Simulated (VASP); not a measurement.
ZrTaC2, 16 atoms in the cell. The typed cell holds 16 atoms: a = 6.488 Å, b = 6.488 Å, c = 6.488 Å, α = 59.77°, β = 59.77°, γ = 59.77°. The cell comes from a database or a generator and needn't be the stable form of this composition.

* Program: VASP 6.6.1
* Task: single point
* Functional: PBE
* Potentials or basis: VASP PAW PBE potentials, release 64 (Zr_sv, Ta_pv, C)
* Cutoff: 520 eV
* k mesh: 2 × 2 × 2
* Occupations: fermi-dirac, width 0.3 eV
* Spin: no spin polarisation
* Dipole correction: no
* Further INCAR settings: LREAL = Auto; ALGO = Fast; EDIFF = 1e-06; NBANDS = 76

Potentials or basis: VASP PAW PBE potentials, release 64 (Zr_sv, Ta_pv, C).

Command:

```sh
$ cat potpaw_PBE.64/Zr_sv/POTCAR potpaw_PBE.64/Ta_pv/POTCAR potpaw_PBE.64/C/POTCAR > POTCAR
$ mpirun -np 1 vasp_std > vasp.out
```

Hardware: 1 thread of Intel(R) Xeon(R) Platinum 8488C (Sapphire Rapids) (shared host).

Problem. Estimate the wall time of this run.

Solution. Run time: 5 min on 1 thread of Intel(R) Xeon(R) Platinum 8488C (Sapphire Rapids) (shared host), peak memory 0.37 GiB. Counts: scf iterations 31, k points 8.
